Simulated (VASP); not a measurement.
# CaZn2Sb2 (P-3m1) in VASP: further runs

Runs on CaZn2Sb2. Level: r2SCAN. Tasks: single point.

Program: VASP 6.6.1. These are calculated values, not measurements. Logs are shortened: lines on timing, memory, paths and dates and some standing lists are left out, and cuts for length are marked.

## (1) The cell of the first run

It takes space group P-3m1 (No. 164, trigonal). Conventional cell: a = 4.504 Å, b = 4.504 Å, c = 7.553 Å, α = 90.00°, β = 90.00°, γ = 120.00°. Ca (site symmetry -3m) has 6 Sb at 3.26 Å and 6 Zn at 3.80 Å within 4.3 Å. Within 3.6 Å of Zn (site symmetry 3m) lie 4 Sb at 2.72 to 2.81 Å and 3 Zn at 3.28 Å. Sb (site symmetry 3m) has 4 Zn at 2.72 to 2.81 Å and 3 Ca at 3.26 Å within 3.6 Å.

## (2) Single point, r2SCAN

The input, POSCAR:

```
CaZn2Sb2
1.0
    4.5035343801      0.0000000000      0.0000000000
   -2.2517671900      3.9001751799      0.0000000000
    0.0000000000      0.0000000000      7.5526153700
Ca Zn Sb
1 2 2
Direct
    0.0000000000      0.0000000000      0.0000000000
    0.3333333333      0.6666666667      0.6328423413
    0.6666666667      0.3333333333      0.3671576587
    0.3333333333      0.6666666667      0.2610128688
    0.6666666667      0.3333333333      0.7389871312
```

The input, INCAR.step1:

```
ALGO = Normal ; EDIFF = 1E-4
ENCUT = 520 ; GGA = PE
ISMEAR = -1 ; LASPH = True
LCHARG = False ; LREAL = False
LWAVE = True ; NBANDS = 30
NELM = 80 ; PREC = Accurate
SIGMA = 0.1
```

The input, INCAR.step2:

```
ALGO = Normal ; EDIFF = 1E-7
ENCUT = 520 ; ISIF = 2
ISMEAR = -1 ; ISTART = 1
LASPH = True ; LCHARG = False
LMIXTAU = True ; LREAL = False
LWAVE = False ; METAGGA = R2SCAN
NBANDS = 30 ; NELM = 80
PREC = Accurate ; SIGMA = 0.1
```

The input, KPOINTS:

```
k-points
0
Gamma
  9 9 5
```

Potentials or basis: VASP PAW PBE potentials, release 64 (Ca_sv, Zn, Sb).

Started as:

```
> cat potpaw_PBE.64/Ca_sv/POTCAR potpaw_PBE.64/Zn/POTCAR potpaw_PBE.64/Sb/POTCAR > POTCAR
> cp INCAR.step1 INCAR
> mpirun -np 1 vasp_std > vasp.out
> cp INCAR.step2 INCAR
> mpirun -np 1 vasp_std > vasp.out
```

OUTCAR:

```text
EDIFF = 1E-7
   ENCUT = 520
   ISIF = 2
   ISMEAR = -1
   ISTART = 1
   LASPH = True
   LREAL = False
   METAGGA = R2SCAN
   NELM = 80
   PREC = Accurate

 ion  position               nearest neighbor table
   1  0.000  0.000  0.000-   4 3.26   5 3.26   4 3.26   5 3.26   5 3.26   4 3.26
   2  0.333  0.667  0.633-   5 2.72   5 2.72   5 2.72   4 2.81
   3  0.667  0.333  0.367-   4 2.72   4 2.72   4 2.72   5 2.81
   4  0.333  0.667  0.261-   3 2.72   3 2.72   3 2.72   2 2.81   1 3.26   1 3.26   1 3.26
   5  0.667  0.333  0.739-   2 2.72   2 2.72   2 2.72   3 2.81   1 3.26   1 3.26   1 3.26

  LATTYP: Found a hexagonal cell.
 ALAT       =     4.5035343801
 C/A-ratio  =     1.6770417926

  Lattice vectors:

 A1 = (   4.5035343801,   0.0000000000,   0.0000000000)
 A2 = (  -2.2517671900,   3.9001751799,   0.0000000000)
 A3 = (   0.0000000000,   0.0000000000,   7.5526153700)

Analysis of symmetry for initial positions (statically):
=====================================================================
 Subroutine PRICEL returns:
 Original cell was already a primitive cell.

 Routine SETGRP: Setting up the symmetry group for a
 hexagonal supercell.

 Subroutine GETGRP returns: Found 12 space group operations
 (whereof 12 operations were pure point group operations)
 out of a pool of 24 trial point group operations.

The static configuration has the point symmetry D_3d.

Analysis of symmetry for dynamics (positions and initial velocities):
=====================================================================
 Subroutine PRICEL returns:
 Original cell was already a primitive cell.

 Routine SETGRP: Setting up the symmetry group for a
 hexagonal supercell.

 Subroutine GETGRP returns: Found 12 space group operations
 (whereof 12 operations were pure point group operations)
 out of a pool of 24 trial point group operations.

The dynamic configuration has the point symmetry D_3d.

 Subroutine INISYM returns: Found 12 space group operations
 (whereof 12 operations are pure point group operations),
 and found     1 'primitive' translations

----------------------------------------------------------------------------------------

                                     Primitive cell

  volume of cell :     132.6585

  direct lattice vectors                    reciprocal lattice vectors
     4.503534380  0.000000000  0.000000000     0.222047822  0.128199370  0.000000000
    -2.251767190  3.900175180  0.000000000     0.000000000  0.256398740  0.000000000
     0.000000000  0.000000000  7.552615370     0.000000000  0.000000000  0.132404465

  length of vectors
     4.503534380  4.503534380  7.552615370     0.256398740  0.256398740  0.132404465

  position of ions in fractional coordinates (direct lattice)
     0.000000000  0.000000000  0.000000000
     0.333333333  0.666666667  0.632842341
     0.666666667  0.333333333  0.367157659
     0.333333333  0.666666667  0.261012869
     0.666666667  0.333333333  0.738987131

  ion indices of the primitive-cell ions
   primitive index   ion index
                 1           1
                 2           2
                 3           3
                 4           4
                 5           5

----------------------------------------------------------------------------------------

 KPOINTS: k-points

Automatic generation of k-mesh.
 Grid dimensions read from file:
 generate k-points for:    9    9    5

 Generating k-lattice:

  Cartesian coordinates                     Fractional coordinates (reciprocal lattice)
     0.024671980  0.014244374  0.000000000     0.111111111  0.000000000  0.000000000
     0.000000000  0.028488749  0.000000000     0.000000000  0.111111111  0.000000000
     0.000000000  0.000000000  0.026480893     0.000000000  0.000000000  0.200000000

  Length of vectors
     0.028488749  0.028488749  0.026480893

  Shift w.r.t. Gamma in fractional coordinates (k-lattice)
     0.000000000  0.000000000  0.000000000

 Subroutine IBZKPT returns following result:
 ===========================================

 Found     50 irreducible k-points:

 Following reciprocal coordinates:
            Coordinates               Weight
  0.000000  0.000000  0.000000      1.000000
  0.111111 -0.000000  0.000000      6.000000
  0.222222  0.000000  0.000000      6.000000
  0.333333  0.000000  0.000000      6.000000
  0.444444  0.000000  0.000000      6.000000
  0.111111  0.111111  0.000000      6.000000
[... 16 lines left out ...]
  0.222222  0.111111  0.200000     12.000000
 -0.111111  0.333333  0.200000     12.000000
 [... further k-points ...]
   k-points           NKPTS =     50   k-points in BZ     NKDIM =     50   number of bands    NBANDS=     30
   number of dos      NEDOS =    301   number of ions     NIONS =      5
   total plane-waves  NPLWV =  72576
   dimension x,y,z NGX =    36 NGY =   36 NGZ =   56
   dimension x,y,z NGXF=    72 NGYF=   72 NGZF=  112
   ions per type =               1   2   2
   NGX,Y,Z   is equivalent  to a cutoff of  13.29, 13.29, 12.33 a.u.
   NGXF,Y,Z  is equivalent  to a cutoff of  26.58, 26.58, 24.65 a.u.
 SYSTEM =  unknown system
   PREC   = accura    normal or accurate (medium, high low for compatibility)
   ISTART =      1    job   : 0-new  1-cont  2-samecut
   ICHARG =      0    charge: 1-file 2-atom 10-const
   ISPIN  =      1    spin polarized calculation?
   LNONCOLLINEAR =      F non collinear calculations
   LSORBIT =      F    spin-orbit coupling
   LASPH  =      T    aspherical Exc in radial PAW
   ENCUT  =  520.0 eV  38.22 Ry    6.18 a.u.   8.37  8.37 14.04*2*pi/ulx,y,z
   NELM   =     80;   NELMIN=  2; NELMDL=  0     # of ELM steps
   EDIFF  = 0.1E-06   stopping-criterion for ELM
   LREAL  =      F    real-space projection
   EDIFFG = 0.1E-05   stopping-criterion for IOM
   NSW    =      0    number of steps for IOM
   IBRION =     -1    ionic relax: 0-MD 1-quasi-New 2-CG
   NFREE  =      0    steps in history (QN), initial steepest desc. (CG)
   ISIF   =      2    stress and relaxation
   ISYM   =      2    0-nonsym 1-usesym 2-fastsym
   POTIM  = 0.5000    time-step for ionic-motion
   TEBEG  =    0.0;   TEEND  =   0.0 temperature during run
   PSTRESS=    0.0 pullay stress
   NELECT =      44.0000    total number of electrons
   NUPDOWN=      -1.0000    fix difference up-down
   EMIN   =  10.00;   EMAX   =-10.00  energy-range for DOS
   EFERMI =   0.00;   METHOD = LEGACY
   ISMEAR =    -1;   SIGMA  =   0.10  broadening in eV -4-tet -1-fermi 0-gaus
   EFERMI_NEDOS =   21; number of points for ismear=-14 and -15
   IALGO  =     38    algorithm
   IMIX   =      4    mixing-type and parameters
     AMIX     =   0.40;   BMIX     =  1.00
     AMIX_MAG =   1.60;   BMIX_MAG =  1.00
  volume/ion in A,a.u.               =      26.53       179.04
  Fermi-wavevector in a.u.,A,eV,Ry     =   1.133220  2.141474 17.472420  1.284187
  Thomas-Fermi vector in A             =   2.269922
   LORBIT       =      0    0 simple, 1 ext, 2 COOP (PROOUT), +10 PAW based schemes
   METAGGA = R2SCAN    functional components
   LHFCALC =     F    Hartree Fock is set to
   AEXX    =    0.0000 exact exchange contribution
   IVDW    =     0    specifies the selected vdW correction
   LEPSILON=     F    determine dielectric tensor
   LRPA    =     F    only Hartree local field effects (RPA)
 non-spin polarized calculation
  energy-cutoff  :      520.00
  volume of cell :      132.66
 maximum number of plane-waves:      3622
 NGX is ok and might be reduce to    36
   NGX = 17   NGY = 17   NGZ = 29

 number of electron      43.9999999 magnetization

 Free energy of the ion-electron system (eV)
  ---------------------------------------------------
  ext. energy  EPLUGINS =         0.00000000
  ---------------------------------------------------
  free energy    TOTEN  =       -79.01067444 eV

  energy without entropy =      -79.00465802  energy(sigma->0) =      -79.00766623

 E-fermi :   4.3348     XC(G=0):  -9.8856

 val. band max:        4.3343843905   @ k =   0.0000   0.0000   0.2000
 cond. band min:       4.3957576677   @ k =   0.0000   0.0000   0.4000
 fundamental gap:      0.0613732772
 Fermi energy:         4.3348122657

 k-point     1 :       0.0000    0.0000    0.0000
  band No.  band energies     occupation
      1     -39.2911      2.00000
      2     -19.4376      2.00000
      3     -19.3981      2.00000
      4     -19.3981      2.00000
      5      -6.9069      2.00000
      6      -5.7990      2.00000
[... 22 lines left out ...]
     29       7.3125      0.00000
     30       7.9817      0.00000

 k-point     2 :       0.1111   -0.0000    0.0000
  band No.  band energies     occupation
      1     -39.2910      2.00000
      2     -19.4367      2.00000
      3     -19.4016      2.00000
      4     -19.3989      2.00000
      5      -6.8131      2.00000
      6      -5.7507      2.00000
[... 22 lines left out ...]
     29       7.4862      0.00000
     30       7.9469      0.00000

 k-point     3 :       0.2222    0.0000    0.0000
  band No.  band energies     occupation
      1     -39.2906      2.00000
      2     -19.4345      2.00000
      3     -19.4104      2.00000
      4     -19.4009      2.00000
      5      -6.5492      2.00000
      6      -5.6288      2.00000
[... 22 lines left out ...]
     29       8.4215      0.00000
     30       8.8850      0.00000

 k-point     4 :       0.3333    0.0000    0.0000
  band No.  band energies     occupation
      1     -39.2901      2.00000
      2     -19.4321      2.00000
      3     -19.4204      2.00000
      4     -19.4031      2.00000
      5      -6.1787      2.00000
      6      -5.5046      2.00000
[... 616 lines left out ...]
     29       8.1963      0.00000
     30       8.5340      0.00000

 k-point    23 :       0.2222    0.1111    0.2000
  band No.  band energies     occupation
      1     -39.2902      2.00000
      2     -19.4329      2.00000
      3     -19.4161      2.00000
      4     -19.4034      2.00000
      5      -6.2659      2.00000
      6      -5.6000      2.00000
[... 22 lines left out ...]
     29       8.5453      0.00000
     30       8.6458      0.00000

 k-point    24 :      -0.1111    0.3333    0.2000
  band No.  band energies     occupation
      1     -39.2902      2.00000
      2     -19.4329      2.00000
      3     -19.4161      2.00000
      4     -19.4035      2.00000
      5      -6.2756      2.00000
      6      -5.5844      2.00000
[... 22 lines left out ...]
     29       8.2242      0.00000
     30       8.9738      0.00000

 [... further k-points ...]

------------------------ aborting loop because EDIFF is reached ----------------------------------------

  FORCE on cell =-STRESS in cart. coord.  units (eV):
  Direction    XX          YY          ZZ          XY          YZ          ZX
  --------------------------------------------------------------------------------------
  -------------------------------------------------------------------------------------
  Total       -1.4575839     -1.4575839     -1.1752984     -0.0000000      0.0000000      0.0000000
  in kB      -17.6039117    -17.6039117    -14.1946195     -0.0000000      0.0000000      0.0000000
  external PRESSURE =     -16.4674810 kB  Pullay stress =       0.0000000 kB

 VOLUME and BASIS-vectors are now :
 -----------------------------------------------------------------------------
  energy-cutoff  :      520.00
  volume of cell :      132.66
      direct lattice vectors                 reciprocal lattice vectors
     4.503534380  0.000000000  0.000000000     0.222047822  0.128199370  0.000000000
    -2.251767190  3.900175180  0.000000000     0.000000000  0.256398740  0.000000000
     0.000000000  0.000000000  7.552615370     0.000000000  0.000000000  0.132404465

 POSITION                                       TOTAL-FORCE (eV/Angst)
 -----------------------------------------------------------------------------------
      0.00000      0.00000      0.00000         0.000000      0.000000      0.000000
     -0.00000      2.60012      4.77961        -0.000000      0.000000      0.026179
      2.25177      1.30006      2.77300         0.000000     -0.000000     -0.026179
     -0.00000      2.60012      1.97133         0.000000     -0.000000      0.004717
      2.25177      1.30006      5.58129         0.000000      0.000000     -0.004717
 -----------------------------------------------------------------------------------
    total drift:                               -0.000000      0.000000     -0.000000

  FREE ENERGIE OF THE ION-ELECTRON SYSTEM (eV)
  ---------------------------------------------------
  free  energy   TOTEN  =       -79.0106744365 eV

  energy  without entropy=      -79.0046580162  energy(sigma->0) =      -79.00766623
```

Run time: 21 min. Hardware: 1 thread of Intel Xeon 8259CL, shared host; peak memory 0.43 GiB.

What came out:

* Free energy: -79.0107 eV
* Pressure: -1.6 GPa
* Largest force: 0.026 eV/Å
* Band gap on the k mesh: zero (filled and empty bands touch)

Forces in eV/Å, atoms in the order of the input:
```
Ca   0.000  0.000  0.000
Zn   0.000  0.000  0.026
Zn   0.000  0.000 -0.026
Sb   0.000  0.000  0.005
Sb   0.000  0.000 -0.005
```

Stress tensor (GPa, compression positive):
```
-1.76  0.00  0.00
 0.00 -1.76  0.00
 0.00  0.00 -1.42
```

Caveat: semilocal functionals underestimate gaps, and a narrow one can read as zero; the PAW data sets were made with another functional, which shifts forces and pressure a little; spin-orbit coupling is left out, which moves the levels of the heavy elements.

## (3) Single point, r2SCAN

This run uses another cell than the first one, of 27.04 Å³/atom.

The input, POSCAR:

```
CaZn2Sb2
1.0
    4.5322200830      0.0000000000      0.0000000000
   -2.2661100415      3.9250177274      0.0000000000
    0.0000000000      0.0000000000      7.6007225000
Ca Zn Sb
1 2 2
Direct
    0.0000000000      0.0000000000      0.0000000000
    0.3333333333      0.6666666667      0.6331009833
    0.6666666667      0.3333333333      0.3668990167
    0.3333333333      0.6666666667      0.2620568886
    0.6666666667      0.3333333333      0.7379431114
```

The input, INCAR.step1:

```
SYSTEM = CaZn2Sb2
  PREC = Accurate
  ENCUT = 520
  ISMEAR = -1
  SIGMA = 0.1
  LREAL = .False.
  LASPH = .True.
  NELM = 80
  NBANDS = 30
  GGA = PE
  ALGO = Normal
  EDIFF = 1E-4
  LWAVE = .True.
  LCHARG = .False.
```

The input, INCAR.step2:

```
SYSTEM = CaZn2Sb2
  PREC = Accurate
  ENCUT = 520
  EDIFF = 1E-7
  ISMEAR = -1
  SIGMA = 0.1
  LREAL = .False.
  LASPH = .True.
  NELM = 80
  ALGO = Normal
  ISIF = 2
  LWAVE = .False.
  LCHARG = .False.
  METAGGA = R2SCAN
  LMIXTAU = .True.
  NBANDS = 30
  ISTART = 1
```

The input, KPOINTS:

```
Automatic mesh
0
Gamma
  9 9 5
  0 0 0
```

Potentials or basis: VASP PAW PBE potentials, release 64 (Ca_sv, Zn, Sb).

Started as:

```
> cat potpaw_PBE.64/Ca_sv/POTCAR potpaw_PBE.64/Zn/POTCAR potpaw_PBE.64/Sb/POTCAR > POTCAR
> cp INCAR.step1 INCAR
> mpirun -np 1 vasp_std > vasp.out
> cp INCAR.step2 INCAR
> mpirun -np 1 vasp_std > vasp.out
```

It took 23 min on 1 thread of Intel Xeon 8259CL, shared host; peak memory 0.44 GiB.

Results (log left out):

```yaml
Free_energy: -78.9781 eV
Pressure: -2.4 GPa
Largest_force: 0.005 eV/Å
Band_gap_on_the_k_mesh: zero (bands 22 and 23 overlap by 0.03 eV)
```

Forces in eV/Å, atoms in the order of the input:
```
Ca   0.000  0.000  0.000
Zn   0.000  0.000  0.002
Zn   0.000  0.000 -0.002
Sb   0.000  0.000  0.005
Sb   0.000  0.000 -0.005
```

Stress tensor (GPa, compression positive):
```
-2.57  0.00  0.00
 0.00 -2.57  0.00
 0.00  0.00 -2.15
```

Levels at points of the mesh, in eV from the Fermi level:
```
           k point  band 18  band 19  band 20  band 21  band 22  band 23  band 24  band 25  band 26  band 27
(0.00, 0.00, 0.00)    -1.34    -1.34    -0.08    -0.04    -0.01    -0.01     1.48     1.98     2.32     2.32
```

Caveat: semilocal functionals underestimate gaps, and a narrow one can read as zero; the PAW data sets were made with another functional, which shifts forces and pressure a little; spin-orbit coupling is left out, which moves the levels of the heavy elements.

(Part 1 of 3 ends here.)

The gap in the log of VASP goes by the Fermi energy; the results here count the filled bands.